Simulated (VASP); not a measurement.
# TaAgO3 (R3c) in VASP: notebook

One crystal, TaAgO3, is run at these levels: PBE, PBE+U; tasks: single point.

All numbers are computed with VASP 6.6.1; they aren't measurements. Logs are shortened: lines on timing, memory, paths and dates and some standing lists are left out, and cuts for length are marked.

## Step 1: The crystal as given

Symmetry: R3c, No. 161, trigonal system. The conventional cell has a = 5.584 Å, b = 5.584 Å, c = 13.855 Å, α = 90.00°, β = 90.00°, γ = 120.00°. Ta (site symmetry 3) has 6 O at 1.96 to 2.05 Å as nearest neighbours. Around O (site symmetry 1) lie 2 Ta at 1.96 to 2.05 Å. Around Ag (site symmetry 3) lie 9 O at 2.49 to 2.84 Å.

## Step 2: Single point, PBE

INCAR reads:

```
SYSTEM = TaAgO3
PREC = Accurate
ENCUT = 520
EDIFF = 1E-6
ISMEAR = -1
SIGMA = 0.1
LREAL = .False.
LASPH = .True.
NELM = 100
ALGO = Fast
ISIF = 2
LWAVE = .False.
LCHARG = .False.
GGA = PE
NBANDS = 51
```

KPOINTS reads:

```
Automatic mesh
0
Gamma
  5 5 5
  0 0 0
```

POSCAR reads:

```
TaAgO3
1.0
    5.5841030000      0.0000000000      0.0000000000
   -2.7920520000      4.8359800000      0.0000000000
    0.0000000000     -3.2239840000      4.6182870000
Ta O Ag
2 6 2
Direct
    0.0000000000      0.0000000000      0.0000000000
    0.5000000000      1.0000000000      0.5000000000
    0.8108000000      0.5117000000      0.7530000000
    0.2413000000      0.0521000000      0.7530000000
    0.7009000000      0.9422000000      0.7530000000
    0.7413000000      0.9422000000      0.2530000000
    0.2009000000      0.5117000000      0.2530000000
    0.3108000000      0.0521000000      0.2530000000
    0.2492000000      0.4984000000      0.7476000000
    0.7492000000      0.4984000000      0.2476000000
```

Potentials or basis: VASP PAW PBE potentials, release 64 (Ta_pv, O, Ag).

Command:

```
cat potpaw_PBE.64/Ta_pv/POTCAR potpaw_PBE.64/O/POTCAR potpaw_PBE.64/Ag/POTCAR > POTCAR
mpirun -np 1 vasp_std > vasp.out
```

OUTCAR:

```text
SYSTEM = TaAgO3
   PREC = Accurate
   ENCUT = 520
   EDIFF = 1E-6
   ISMEAR = -1
   LREAL = .False.
   LASPH = .True.
   NELM = 100
   ISIF = 2
   GGA = PE

 ion  position               nearest neighbor table
   1  0.000  0.000  0.000-   5 1.96   4 1.96   3 1.96   8 2.05   6 2.05   7 2.05  10 3.42  10 3.42
                            10 3.42   9 3.43   9 3.43   9 3.43   9 3.45  10 3.47
   2  0.500  0.000  0.500-   6 1.96   8 1.96   7 1.96   4 2.05   5 2.05   3 2.05   9 3.42   9 3.42
                             9 3.42  10 3.43  10 3.43  10 3.43  10 3.45   9 3.47
   3  0.811  0.512  0.753-   1 1.96   2 2.05   9 2.49
   4  0.241  0.052  0.753-   1 1.96   2 2.05   9 2.49
   5  0.701  0.942  0.753-   1 1.96   2 2.05   9 2.49
   6  0.741  0.942  0.253-   2 1.96   1 2.05  10 2.49
   7  0.201  0.512  0.253-   2 1.96   1 2.05  10 2.49
   8  0.311  0.052  0.253-   2 1.96   1 2.05  10 2.49
   9  0.249  0.498  0.748-   3 2.49   5 2.49   4 2.49   2 3.42   2 3.42   2 3.42   1 3.43   1 3.43
                             1 3.43   1 3.45   2 3.47
  10  0.749  0.498  0.248-   7 2.49   8 2.49   6 2.49   1 3.42   1 3.42   1 3.42   2 3.43   2 3.43
                             2 3.43   2 3.45   1 3.47

  LATTYP: Found a trigonal (rhomboedric) cell.
 ALAT       =     5.6322873053
 COS(alpha) =     0.5085175256

  Lattice vectors:

 A1 = (  -2.7920520000,   1.6119960000,   4.6182870000)
 A2 = (   0.0000000000,  -3.2239840000,   4.6182870000)
 A3 = (   2.7920510000,   1.6119960000,   4.6182870000)

Analysis of symmetry for initial positions (statically):
=====================================================================
 Subroutine PRICEL returns:
 Original cell was already a primitive cell.

 Routine SETGRP: Setting up the symmetry group for a
 trigonal (rhombohedral) supercell.

 Subroutine GETGRP returns: Found  6 space group operations
 (whereof  3 operations were pure point group operations)
 out of a pool of 12 trial point group operations.

The static configuration has the point symmetry C_3 .
 The point group associated with its full space group is C_3v.

Analysis of symmetry for dynamics (positions and initial velocities):
=====================================================================
 Subroutine PRICEL returns:
 Original cell was already a primitive cell.

 Routine SETGRP: Setting up the symmetry group for a
 trigonal (rhombohedral) supercell.

 Subroutine GETGRP returns: Found  6 space group operations
 (whereof  3 operations were pure point group operations)
 out of a pool of 12 trial point group operations.

The dynamic configuration has the point symmetry C_3 .
 The point group associated with its full space group is C_3v.

 Subroutine INISYM returns: Found  6 space group operations
 (whereof  3 operations are pure point group operations),
 and found     1 'primitive' translations

----------------------------------------------------------------------------------------

                                     Primitive cell

  volume of cell :     124.7150

  direct lattice vectors                    reciprocal lattice vectors
     5.584103000  0.000000000  0.000000000     0.179079791  0.103391679  0.072176787
    -2.792052000  4.835980000  0.000000000     0.000000000  0.206783320  0.144353548
     0.000000000 -3.223984000  4.618287000     0.000000000  0.000000000  0.216530501

  length of vectors
     5.584103000  5.584107532  5.632286183     0.219018035  0.252185028  0.216530501

  position of ions in fractional coordinates (direct lattice)
     0.000000000  0.000000000  0.000000000
     0.500000000  0.000000000  0.500000000
     0.810800000  0.511700000  0.753000000
     0.241300000  0.052100000  0.753000000
     0.700900000  0.942200000  0.753000000
     0.741300000  0.942200000  0.253000000
     0.200900000  0.511700000  0.253000000
     0.310800000  0.052100000  0.253000000
     0.249200000  0.498400000  0.747600000
     0.749200000  0.498400000  0.247600000

  ion indices of the primitive-cell ions
   primitive index   ion index
                 1           1
                 2           2
                 3           3
                 4           4
                 5           5
                 6           6
                 7           7
                 8           8
                 9           9
                10          10

----------------------------------------------------------------------------------------

 KPOINTS: Automatic mesh

Automatic generation of k-mesh.
 Grid dimensions read from file:
 generate k-points for:    5    5    5

 Generating k-lattice:

  Cartesian coordinates                     Fractional coordinates (reciprocal lattice)
     0.035815958  0.020678336  0.014435357     0.200000000 -0.000000000  0.000000000
     0.000000000  0.041356664  0.028870710     0.000000000  0.200000000 -0.000000000
     0.000000000  0.000000000  0.043306100     0.000000000  0.000000000  0.200000000

  Length of vectors
     0.043803607  0.050437006  0.043306100

  Shift w.r.t. Gamma in fractional coordinates (k-lattice)
     0.000000000  0.000000000  0.000000000

 Subroutine IBZKPT returns following result:
 ===========================================

 Found     19 irreducible k-points:

 Following reciprocal coordinates:
            Coordinates               Weight
  0.000000  0.000000  0.000000      1.000000
  0.200000  0.000000  0.000000      6.000000
  0.400000  0.000000  0.000000      6.000000
  0.000000  0.200000  0.000000      6.000000
  0.200000  0.200000 -0.000000     12.000000
  0.400000  0.200000  0.000000     12.000000
[... 11 lines left out ...]
  0.000000  0.000000  0.400000      2.000000
  0.200000  0.000000  0.400000      6.000000
   k-points           NKPTS =     19   k-points in BZ     NKDIM =     19   number of bands    NBANDS=     51
   number of dos      NEDOS =    301   number of ions     NIONS =     10
   total plane-waves  NPLWV =  74088
   dimension x,y,z NGX =    42 NGY =   42 NGZ =   42
   dimension x,y,z NGXF=    84 NGYF=   84 NGZF=   84
   ions per type =               2   6   2
   NGX,Y,Z   is equivalent  to a cutoff of  12.50, 12.50, 12.40 a.u.
   NGXF,Y,Z  is equivalent  to a cutoff of  25.01, 25.01, 24.79 a.u.
 SYSTEM =  TaAgO3
   PREC   = accura    normal or accurate (medium, high low for compatibility)
   ISTART =      0    job   : 0-new  1-cont  2-samecut
   ICHARG =      2    charge: 1-file 2-atom 10-const
   ISPIN  =      1    spin polarized calculation?
   LNONCOLLINEAR =      F non collinear calculations
   LSORBIT =      F    spin-orbit coupling
   LASPH  =      T    aspherical Exc in radial PAW
   ENCUT  =  520.0 eV  38.22 Ry    6.18 a.u.  10.38 10.38 10.47*2*pi/ulx,y,z
   NELM   =    100;   NELMIN=  2; NELMDL= -5     # of ELM steps
   EDIFF  = 0.1E-05   stopping-criterion for ELM
   LREAL  =      F    real-space projection
[... 7 lines left out ...]
   TEBEG  =    0.0;   TEEND  =   0.0 temperature during run
   PSTRESS=    0.0 pullay stress
   NELECT =      80.0000    total number of electrons
   NUPDOWN=      -1.0000    fix difference up-down
   EMIN   =  10.00;   EMAX   =-10.00  energy-range for DOS
   EFERMI =   0.00;   METHOD = LEGACY
   ISMEAR =    -1;   SIGMA  =   0.10  broadening in eV -4-tet -1-fermi 0-gaus
   EFERMI_NEDOS =   21; number of points for ismear=-14 and -15
   IALGO  =     68    algorithm
   IMIX   =      4    mixing-type and parameters
     AMIX     =   0.40;   BMIX     =  1.00
     AMIX_MAG =   1.60;   BMIX_MAG =  1.00
  volume/ion in A,a.u.               =      12.47        84.16
  Fermi-wavevector in a.u.,A,eV,Ry     =   1.411882  2.668071 27.122019  1.993412
  Thomas-Fermi vector in A             =   2.533688
   LORBIT       =      0    0 simple, 1 ext, 2 COOP (PROOUT), +10 PAW based schemes
   GGA     = PE    functional components
   LHFCALC =     F    Hartree Fock is set to
   AEXX    =    0.0000 exact exchange contribution
   IVDW    =     0    specifies the selected vdW correction
   LEPSILON=     F    determine dielectric tensor
   LRPA    =     F    only Hartree local field effects (RPA)
 non-spin polarized calculation
 RMM-DIIS sequential band-by-band and
  energy-cutoff  :      520.00
  volume of cell :      124.72
 maximum number of plane-waves:      3389
 NGX is ok and might be reduce to    42
   NGX = 21   NGY = 21   NGZ = 21

 number of electron      80.0000003 magnetization

 Free energy of the ion-electron system (eV)
  ---------------------------------------------------
  ext. energy  EPLUGINS =         0.00000000
  ---------------------------------------------------
  free energy    TOTEN  =       -78.64171798 eV

  energy without entropy =      -78.64167705  energy(sigma->0) =      -78.64169752

 E-fermi :   4.7916     XC(G=0): -11.4489

 val. band max:        3.6614179710   @ k =   0.4000   0.0000   0.2000
 cond. band min:       5.7085784639   @ k =   0.0000   0.4000  -0.0000
 fundamental gap:      2.0471604929
 Fermi energy:         4.7916495202

 k-point     1 :       0.0000    0.0000    0.0000
  band No.  band energies     occupation
      1     -31.0782      2.00000
      2     -31.0782      2.00000
      3     -31.0719      2.00000
      4     -30.9975      2.00000
      5     -30.9975      2.00000
      6     -30.9897      2.00000
[... 43 lines left out ...]
     50      10.4319      0.00000
     51      14.0051      0.00000

 k-point     2 :       0.2000    0.0000    0.0000
  band No.  band energies     occupation
      1     -31.0708      2.00000
      2     -31.0706      2.00000
      3     -31.0642      2.00000
      4     -31.0056      2.00000
      5     -31.0054      2.00000
      6     -30.9977      2.00000
[... 910 lines left out ...]
 k-point    19 :       0.2000    0.0000    0.4000
  band No.  band energies     occupation
      1     -31.0728      2.00000
      2     -31.0525      2.00000
      3     -31.0487      2.00000
      4     -31.0239      2.00000
      5     -31.0191      2.00000
      6     -30.9990      2.00000
[... 43 lines left out ...]
     50      11.6434      0.00000
     51      12.7866      0.00000

------------------------ aborting loop because EDIFF is reached ----------------------------------------

  FORCE on cell =-STRESS in cart. coord.  units (eV):
  Direction    XX          YY          ZZ          XY          YZ          ZX
  --------------------------------------------------------------------------------------
  -------------------------------------------------------------------------------------
  Total        0.6591785      0.6591798      1.0339193     -0.0000001      0.0000006     -0.0000001
  in kB        8.4682714      8.4682887     13.2824556     -0.0000009      0.0000077     -0.0000010
  external PRESSURE =      10.0730052 kB  Pullay stress =       0.0000000 kB

 VOLUME and BASIS-vectors are now :
 -----------------------------------------------------------------------------
  energy-cutoff  :      520.00
  volume of cell :      124.72
      direct lattice vectors                 reciprocal lattice vectors
     5.584103000  0.000000000  0.000000000     0.179079791  0.103391679  0.072176787
    -2.792052000  4.835980000  0.000000000     0.000000000  0.206783320  0.144353548
     0.000000000 -3.223984000  4.618287000     0.000000000  0.000000000  0.216530501

 POSITION                                       TOTAL-FORCE (eV/Angst)
 -----------------------------------------------------------------------------------
      0.00000      0.00000      0.00000        -0.000000      0.000000      0.165840
      2.79205     -1.61199      2.30914        -0.000000      0.000000      0.165840
      3.09890      0.04691      3.47757         0.072371     -0.671956     -0.049801
      1.20198     -2.17571      3.47757         0.545745      0.398653     -0.049801
      1.28323      2.12880      3.47757        -0.618116      0.273303     -0.049801
      1.50882      3.74079      1.16843         0.618116      0.273303     -0.049801
     -0.30685      1.65890      1.16843        -0.072371     -0.671956     -0.049801
      1.59007     -0.56371      1.16843        -0.545745      0.398653     -0.049801
     -0.00000      0.00000      3.45263         0.000000     -0.000000     -0.016438
      2.79205      1.61199      1.14349         0.000000     -0.000000     -0.016438
 -----------------------------------------------------------------------------------
    total drift:                               -0.000001      0.000016     -0.001093

  FREE ENERGIE OF THE ION-ELECTRON SYSTEM (eV)
  ---------------------------------------------------
  free  energy   TOTEN  =       -78.6417179756 eV

  energy  without entropy=      -78.6416770549  energy(sigma->0) =      -78.64169752
```

It took 2.8 min on 1 thread of Intel Xeon Platinum 8488C (Sapphire Rapids), shared host; peak memory 0.31 GiB.

What came out:

```yaml
Free_energy: -78.6417 eV
Pressure: 1.0 GPa
Largest_force: 0.678 eV/Å
Band_gap_on_the_k_mesh: 2.05 eV, indirect (least direct gap 2.14 eV)
```

Forces in eV/Å, atoms in the order of the input:
```
Ta   0.000  0.000  0.166
Ta   0.000  0.000  0.166
O    0.072 -0.672 -0.050
O    0.546  0.399 -0.050
O   -0.618  0.273 -0.050
O    0.618  0.273 -0.050
O   -0.072 -0.672 -0.050
O   -0.546  0.399 -0.050
Ag   0.000  0.000 -0.016
Ag   0.000  0.000 -0.016
```

Caveat: spin-orbit coupling is left out, which moves the levels of the heavy elements; an odd mesh through Γ misses points on the zone boundary, where band edges often lie.

## Step 3: Single point, PBE+U

INCAR reads:

```
SYSTEM = TaAgO3
ALGO = Normal ; EDIFF = 1E-7
ENCUT = 520 ; GGA = PE
ISIF = 2 ; ISMEAR = -1
LASPH = .TRUE. ; LCHARG = .TRUE.
LDAU = .TRUE. ; LDAUJ = 0 0 0
LDAUL = 2 -1 -1 ; LDAUPRINT = 1
LDAUTYPE = 2 ; LDAUU = 4 0 0
LELF = .TRUE. ; LMAXMIX = 4
LREAL = .FALSE. ; LVHAR = .TRUE.
LWAVE = .FALSE. ; NBANDS = 51
NELM = 150 ; PREC = Accurate
SIGMA = 0.1
```

KPOINTS reads:

```
k-points
0
G
  5 5 5
  0 0 0
```

POSCAR is that of step 2.

Potentials or basis: VASP PAW PBE potentials, release 64 (Ta_pv, O, Ag).

Command:

```
cat potpaw_PBE.64/Ta_pv/POTCAR potpaw_PBE.64/O/POTCAR potpaw_PBE.64/Ag/POTCAR > POTCAR
mpirun -np 1 vasp_std > vasp.out
```

It took 2.5 min on 1 thread of Intel Xeon Platinum 8488C (Sapphire Rapids), shared host; peak memory 0.31 GiB.

Results (log left out):

```yaml
Free_energy: -72.4722 eV
Pressure: 5.0 GPa
Largest_force: 0.941 eV/Å
Band_gap_on_the_k_mesh: 2.18 eV, indirect (least direct gap 2.31 eV)
```

Forces in eV/Å, atoms in the order of the input:
```
Ta   0.000  0.000  0.689
Ta   0.000  0.000  0.689
O    0.186 -0.894 -0.227
O    0.681  0.608 -0.227
O   -0.867  0.286 -0.227
O    0.867  0.286 -0.227
O   -0.186 -0.894 -0.227
O   -0.681  0.608 -0.227
Ag   0.000  0.000 -0.009
Ag   0.000  0.000 -0.009
```

Stress tensor (GPa, compression positive):
```
4.89 0.00 0.00
0.00 4.89 0.00
0.00 0.00 5.30
```

Levels at points of the mesh, in eV from the valence-band top:
| k point | band 38 | band 39 | band 40 | band 41 | band 42 | band 43 |
| --- | --- | --- | --- | --- | --- | --- |
| (0.00, 0.00, 0.00) | -0.49 | -0.12 | -0.12 | 2.18 | 2.75 | 2.76 |

Eigenvalues of the final occupation matrices:
```
    site  spin  trace               eigenvalues
site 1 d     1   0.95  0.13 0.13 0.13 0.28 0.28
site 1 d     2   0.95  0.13 0.13 0.13 0.28 0.28
site 2 d     1   0.95  0.13 0.13 0.13 0.28 0.28
site 2 d     2   0.95  0.13 0.13 0.13 0.28 0.28
```

Caveat: spin-orbit coupling is left out, which moves the levels of the heavy elements; an odd mesh through Γ misses points on the zone boundary, where band edges often lie.
